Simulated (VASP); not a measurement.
# Bi (Im-3m) in VASP: single point with PBEsol

Aim: the single point of Bi with PBEsol.

Program: VASP 6.6.1. These are calculated values, not measurements. Logs are shortened: lines on timing, memory, paths and dates and some standing lists are left out, and cuts for length are marked.

### 1 The crystal as given

Symmetry: Im-3m, No. 229, cubic system. Conventional cell: a = 3.963 Å, b = 3.963 Å, c = 3.963 Å, α = 90.00°, β = 90.00°, γ = 90.00°. Bi (site symmetry m-3m) is surrounded by 8 Bi at 3.43 Å.

This isn't the form of Bi at room conditions, which is rhombohedral.

### 2 Single point, PBEsol, non-collinear spin, zero start, spin-orbit coupling

INCAR reads:

```
  PREC = Accurate
  ENCUT = 520
  EDIFF = 1E-6
  ISMEAR = -1
  SIGMA = 0.05
  LREAL = False
  LASPH = True
  NELM = 150
  ALGO = Normal
  ISIF = 2
  LWAVE = False
  LCHARG = False
  LNONCOLLINEAR = True
  MAGMOM = 0 0 0
  LORBIT = 11
  LSORBIT = True
  GGA_COMPAT = False
  LORBMOM = True
  GGA = PS
  NBANDS = 26
```

KPOINTS reads:

```
regular mesh
0
Gamma
  8 8 8
```

POSCAR reads:

```
Bi
1.0
   -1.9814305318      1.9814305318      1.9814305318
    1.9814305318     -1.9814305318      1.9814305318
    1.9814305318      1.9814305318     -1.9814305318
Bi
1
Direct
    0.0000000000      0.0000000000      0.0000000000
```

Potentials or basis: VASP PAW PBE potentials, release 64 (Bi_d).

Started as:

```console
$ cat potpaw_PBE.64/Bi_d/POTCAR > POTCAR
$ mpirun -np 1 vasp_ncl > vasp.out
```

OUTCAR:

```text
PREC = Accurate
   ENCUT = 520
   EDIFF = 1E-6
   ISMEAR = -1
   LREAL = False
   LASPH = True
   NELM = 150
   ISIF = 2
   LNONCOLLINEAR = True
   LORBIT = 11
   LSORBIT = True
   GGA = PS

 ion  position               nearest neighbor table
   1  0.000  0.000  0.000-

  LATTYP: Found a body centered cubic cell.
 ALAT       =     3.9628610636

  Lattice vectors:

 A1 = (  -1.9814305318,   1.9814305318,   1.9814305318)
 A2 = (   1.9814305318,  -1.9814305318,   1.9814305318)
 A3 = (   1.9814305318,   1.9814305318,  -1.9814305318)

Analysis of symmetry for initial positions (statically):
=====================================================================
 Subroutine PRICEL returns:
 Original cell was already a primitive cell.

 Routine SETGRP: Setting up the symmetry group for a
 body centered cubic supercell.

 Subroutine GETGRP returns: Found 48 space group operations
 (whereof 48 operations were pure point group operations)
 out of a pool of 48 trial point group operations.

The static configuration has the point symmetry O_h .

Analysis of symmetry for dynamics (positions and initial velocities):
=====================================================================
 Subroutine PRICEL returns:
 Original cell was already a primitive cell.

 Routine SETGRP: Setting up the symmetry group for a
 body centered cubic supercell.

 Subroutine GETGRP returns: Found 48 space group operations
 (whereof 48 operations were pure point group operations)
 out of a pool of 48 trial point group operations.

The dynamic configuration has the point symmetry O_h .

Analysis of structural, dynamic, and magnetic symmetry:
=====================================================================
 Subroutine PRICEL returns:
 Original cell was already a primitive cell.

 Routine SETGRP: Setting up the symmetry group for a
 body centered cubic supercell.

 Subroutine GETGRP returns: Found 48 space group operations
 (whereof 48 operations were pure point group operations)
 out of a pool of 48 trial point group operations.

The overall configuration has the point symmetry O_h .

 Subroutine INISYM returns: Found 48 space group operations
 (whereof 48 operations are pure point group operations),
 and found     1 'primitive' translations

----------------------------------------------------------------------------------------

                                     Primitive cell

  volume of cell :      31.1169

  direct lattice vectors                    reciprocal lattice vectors
    -1.981430532  1.981430532  1.981430532     0.000000000  0.252342937  0.252342937
     1.981430532 -1.981430532  1.981430532     0.252342937  0.000000000  0.252342937
     1.981430532  1.981430532 -1.981430532     0.252342937  0.252342937  0.000000000

  length of vectors
     3.431938353  3.431938353  3.431938353     0.356866804  0.356866804  0.356866804

  position of ions in fractional coordinates (direct lattice)
     0.000000000  0.000000000  0.000000000

  ion indices of the primitive-cell ions
   primitive index   ion index
                 1           1

----------------------------------------------------------------------------------------

 KPOINTS: regular mesh

Automatic generation of k-mesh.
 Grid dimensions read from file:
 generate k-points for:    8    8    8

 Generating k-lattice:

  Cartesian coordinates                     Fractional coordinates (reciprocal lattice)
     0.000000000  0.031542867  0.031542867     0.125000000  0.000000000  0.000000000
     0.031542867  0.000000000  0.031542867     0.000000000  0.125000000  0.000000000
     0.031542867  0.031542867  0.000000000     0.000000000  0.000000000  0.125000000

  Length of vectors
     0.044608350  0.044608350  0.044608350

  Shift w.r.t. Gamma in fractional coordinates (k-lattice)
     0.000000000  0.000000000  0.000000000

 Subroutine IBZKPT returns following result:
 ===========================================

 Found     29 irreducible k-points:

 Following reciprocal coordinates:
            Coordinates               Weight
  0.000000  0.000000  0.000000      1.000000
  0.125000  0.000000  0.000000     12.000000
  0.250000  0.000000  0.000000     12.000000
  0.375000  0.000000  0.000000     12.000000
  0.500000  0.000000  0.000000      6.000000
  0.125000  0.125000  0.000000     24.000000
[... 16 lines left out ...]
 -0.250000  0.250000  0.250000      6.000000
 -0.375000  0.375000  0.250000     24.000000
 [... further k-points ...]
   k-points           NKPTS =     29   k-points in BZ     NKDIM =     29   number of bands    NBANDS=     26
   number of dos      NEDOS =    301   number of ions     NIONS =      1
   total plane-waves  NPLWV =  21952
   dimension x,y,z NGX =    28 NGY =   28 NGZ =   28
   dimension x,y,z NGXF=    56 NGYF=   56 NGZF=   56
   ions per type =               1
   NGX,Y,Z   is equivalent  to a cutoff of  13.56, 13.56, 13.56 a.u.
   NGXF,Y,Z  is equivalent  to a cutoff of  27.13, 27.13, 27.13 a.u.
 SYSTEM =  unknown system
   PREC   = accura    normal or accurate (medium, high low for compatibility)
   ISTART =      0    job   : 0-new  1-cont  2-samecut
   ICHARG =      2    charge: 1-file 2-atom 10-const
   ISPIN  =      1    spin polarized calculation?
   LNONCOLLINEAR =      T non collinear calculations
   LSORBIT =      T    spin-orbit coupling
   LASPH  =      T    aspherical Exc in radial PAW
   ENCUT  =  520.0 eV  38.22 Ry    6.18 a.u.   6.38  6.38  6.38*2*pi/ulx,y,z
   NELM   =    150;   NELMIN=  2; NELMDL= -5     # of ELM steps
   EDIFF  = 0.1E-05   stopping-criterion for ELM
   LREAL  =      F    real-space projection
   EDIFFG = 0.1E-04   stopping-criterion for IOM
   NSW    =      0    number of steps for IOM
   IBRION =     -1    ionic relax: 0-MD 1-quasi-New 2-CG
   NFREE  =      0    steps in history (QN), initial steepest desc. (CG)
   ISIF   =      2    stress and relaxation
   ISYM   =      2    0-nonsym 1-usesym 2-fastsym
   POTIM  = 0.5000    time-step for ionic-motion
   TEBEG  =    0.0;   TEEND  =   0.0 temperature during run
   PSTRESS=    0.0 pullay stress
   NELECT =      15.0000    total number of electrons
   NUPDOWN=      -1.0000    fix difference up-down
   EMIN   =  10.00;   EMAX   =-10.00  energy-range for DOS
   EFERMI =   0.00;   METHOD = LEGACY
   ISMEAR =    -1;   SIGMA  =   0.05  broadening in eV -4-tet -1-fermi 0-gaus
   EFERMI_NEDOS =   21; number of points for ismear=-14 and -15
   IALGO  =     38    algorithm
   IMIX   =      4    mixing-type and parameters
     AMIX     =   0.40;   BMIX     =  1.00
     AMIX_MAG =   1.60;   BMIX_MAG =  1.00
  volume/ion in A,a.u.               =      31.12       209.99
  Fermi-wavevector in a.u.,A,eV,Ry     =   1.283630  2.425708 22.418388  1.647705
  Thomas-Fermi vector in A             =   2.415871
   LORBIT       =     11    0 simple, 1 ext, 2 COOP (PROOUT), +10 PAW based schemes
   GGA     = PS    functional components
   LHFCALC =     F    Hartree Fock is set to
   AEXX    =    0.0000 exact exchange contribution
   IVDW    =     0    specifies the selected vdW correction
   LEPSILON=     F    determine dielectric tensor
   LRPA    =     F    only Hartree local field effects (RPA)
  energy-cutoff  :      520.00
  volume of cell :       31.12
 maximum number of plane-waves:      1774
 NGX is ok and might be reduce to    28
   NGX = 13   NGY = 13   NGZ = 13

 number of electron      15.0000000 magnetization       0.0000000      0.0000000      0.0000000

 number of electron      14.9999994 magnetization      -0.0000000      0.0000000      0.0000000

 number of electron      14.9999994 magnetization       0.0000000     -0.0000000     -0.0000000

 Free energy of the ion-electron system (eV)
  ---------------------------------------------------
  ext. energy  EPLUGINS =         0.00000000
  ---------------------------------------------------
  free energy    TOTEN  =        -5.01616597 eV

  energy without entropy =       -5.00742932  energy(sigma->0) =       -5.01179765

 E-fermi :   7.7245     XC(G=0): -10.4084

 val. band max:        7.6688080611   @ k =   0.1250   0.1250   0.0000
 cond. band min:       7.7327650447   @ k =  -0.2500   0.3750   0.1250
 fundamental gap:      0.0639569836
 Fermi energy:         7.7244970175

 k-point     1 :       0.0000    0.0000    0.0000
  band No.  band energies     occupation
      1     -16.7235      1.00000
      2     -16.7235      1.00000
      3     -16.7235      1.00000
      4     -16.7235      1.00000
      5     -13.8287      1.00000
      6     -13.8287      1.00000
[... 18 lines left out ...]
     25      18.2393      0.00000
     26      18.2393      0.00000

 k-point     2 :       0.1250    0.0000    0.0000
  band No.  band energies     occupation
      1     -16.7219      1.00000
      2     -16.7219      1.00000
      3     -16.7153      1.00000
      4     -16.7153      1.00000
      5     -13.8160      1.00000
      6     -13.8160      1.00000
[... 18 lines left out ...]
     25      18.7245      0.00000
     26      18.7245      0.00000

 k-point     3 :       0.2500    0.0000    0.0000
  band No.  band energies     occupation
      1     -16.7184      1.00000
      2     -16.7184      1.00000
      3     -16.6966      1.00000
      4     -16.6966      1.00000
      5     -13.7941      1.00000
      6     -13.7941      1.00000
[... 18 lines left out ...]
     25      19.8957      0.00000
     26      19.8957      0.00000

 k-point     4 :       0.3750    0.0000    0.0000
  band No.  band energies     occupation
      1     -16.7153      1.00000
      2     -16.7153      1.00000
      3     -16.6790      1.00000
      4     -16.6790      1.00000
      5     -13.7948      1.00000
      6     -13.7948      1.00000
[... 18 lines left out ...]
     25      20.8170      0.00000
     26      20.8170      0.00000
[... 496 lines left out ...]
      1     -16.6886      1.00000
      2     -16.6886      1.00000
      3     -16.6886      1.00000
      4     -16.6886      1.00000
      5     -13.7511      1.00000
      6     -13.7511      1.00000
[... 18 lines left out ...]
     25      24.5082      0.00000
     26      24.5520      0.00000

 k-point    23 :      -0.2500    0.2500    0.2500
  band No.  band energies     occupation
      1     -16.6982      1.00000
      2     -16.6982      1.00000
      3     -16.6898      1.00000
      4     -16.6898      1.00000
      5     -13.7465      1.00000
      6     -13.7465      1.00000
[... 18 lines left out ...]
     25      20.1584      0.00000
     26      20.1615      0.00000

 k-point    24 :      -0.3750    0.3750    0.2500
  band No.  band energies     occupation
      1     -16.6933      1.00000
      2     -16.6933      1.00000
      3     -16.6776      1.00000
      4     -16.6776      1.00000
      5     -13.7603      1.00000
      6     -13.7603      1.00000
[... 18 lines left out ...]
     25      19.5703      0.00000
     26      19.5703      0.00000

 [... further k-points ...]
[... 5 lines left out ...]
  --------------------------------------------------------------------------------------
  -------------------------------------------------------------------------------------
  Total       -0.0710358     -0.0710358     -0.0710358     -0.0000000     -0.0000000     -0.0000000
  in kB       -3.6575575     -3.6575575     -3.6575575     -0.0000000     -0.0000000     -0.0000000
  external PRESSURE =      -3.6575575 kB  Pullay stress =       0.0000000 kB

 VOLUME and BASIS-vectors are now :
 -----------------------------------------------------------------------------
  energy-cutoff  :      520.00
  volume of cell :       31.12
      direct lattice vectors                 reciprocal lattice vectors
    -1.981430532  1.981430532  1.981430532     0.000000000  0.252342937  0.252342937
     1.981430532 -1.981430532  1.981430532     0.252342937  0.000000000  0.252342937
     1.981430532  1.981430532 -1.981430532     0.252342937  0.252342937  0.000000000

 POSITION                                       TOTAL-FORCE (eV/Angst)
 -----------------------------------------------------------------------------------
      0.00000      0.00000      0.00000        -0.000000     -0.000000     -0.000000
 -----------------------------------------------------------------------------------
    total drift:                                0.000000      0.000000      0.000000

  FREE ENERGIE OF THE ION-ELECTRON SYSTEM (eV)
  ---------------------------------------------------
  free  energy   TOTEN  =        -5.0161659746 eV

  energy  without entropy=       -5.0074293238  energy(sigma->0) =       -5.01179765

 orbital moment (x)

 # of ion     p       d       tot
 ----------------------------------------
  1         0.000   0.000   0.000
 ----------------------------------------
            0.000   0.000   0.000

 orbital moment (y)

 # of ion     p       d       tot
 ----------------------------------------
  1         0.000   0.000   0.000
 ----------------------------------------
            0.000   0.000   0.000

 orbital moment (z)

 # of ion     p       d       tot
 ----------------------------------------
  1         0.000   0.000   0.000
 ----------------------------------------
            0.000   0.000   0.000

 Spin-Orbit-Coupling matrix elements

 Ion:    1  E_soc:     -1.7599474
 l=   1
     0.0000000    -0.2270391    -0.2270391
    -0.2270391     0.0000000    -0.2270391
    -0.2270391    -0.2270391     0.0000000
 l=   2
     0.0000000    -0.0132427     0.0000000    -0.0132427    -0.0530428
    -0.0132427     0.0000000    -0.0397821    -0.0132427    -0.0132607
     0.0000000    -0.0397821     0.0000000    -0.0397821     0.0000000
    -0.0132427    -0.0132427    -0.0397821     0.0000000    -0.0132607
    -0.0530428    -0.0132607     0.0000000    -0.0132607     0.0000000
 l=   3
     0.0000000     0.0000000     0.0000000     0.0000000     0.0000000     0.0000000     0.0000000
     0.0000000     0.0000000     0.0000000     0.0000000     0.0000000     0.0000000     0.0000000
     0.0000000     0.0000000     0.0000000     0.0000000     0.0000000     0.0000000     0.0000000
     0.0000000     0.0000000     0.0000000     0.0000000     0.0000000     0.0000000     0.0000000
     0.0000000     0.0000000     0.0000000     0.0000000     0.0000000     0.0000000     0.0000000
     0.0000000     0.0000000     0.0000000     0.0000000     0.0000000     0.0000000     0.0000000
     0.0000000     0.0000000     0.0000000     0.0000000     0.0000000     0.0000000     0.0000000

 total charge

# of ion       s       p       d       tot
------------------------------------------
    1        1.541   1.278   9.920  12.739

 magnetization (x)

# of ion       s       p       d       tot
------------------------------------------
    1       -0.000  -0.000   0.000  -0.000

 magnetization (y)

# of ion       s       p       d       tot
------------------------------------------
    1        0.000  -0.000   0.000  -0.000

 magnetization (z)

# of ion       s       p       d       tot
------------------------------------------
    1       -0.000   0.000  -0.000  -0.000
```

Run time: 29 s. Hardware: 1 thread of AMD EPYC 9R14 (Zen 4), shared host; peak memory 0.22 GiB.

What came out:

```yaml
Free_energy: -5.0162 eV
Pressure: -0.4 GPa
Net_moment: 0.00 μB per cell
Valence_electrons_inside_the_program's_atomic_spheres: Bi 12.74
```

Moments on the atoms (μB; x, y, z):
```
Bi  0.00 0.00 0.00
```

Caveat: the PAW data sets were made with another functional, which shifts forces and pressure a little.
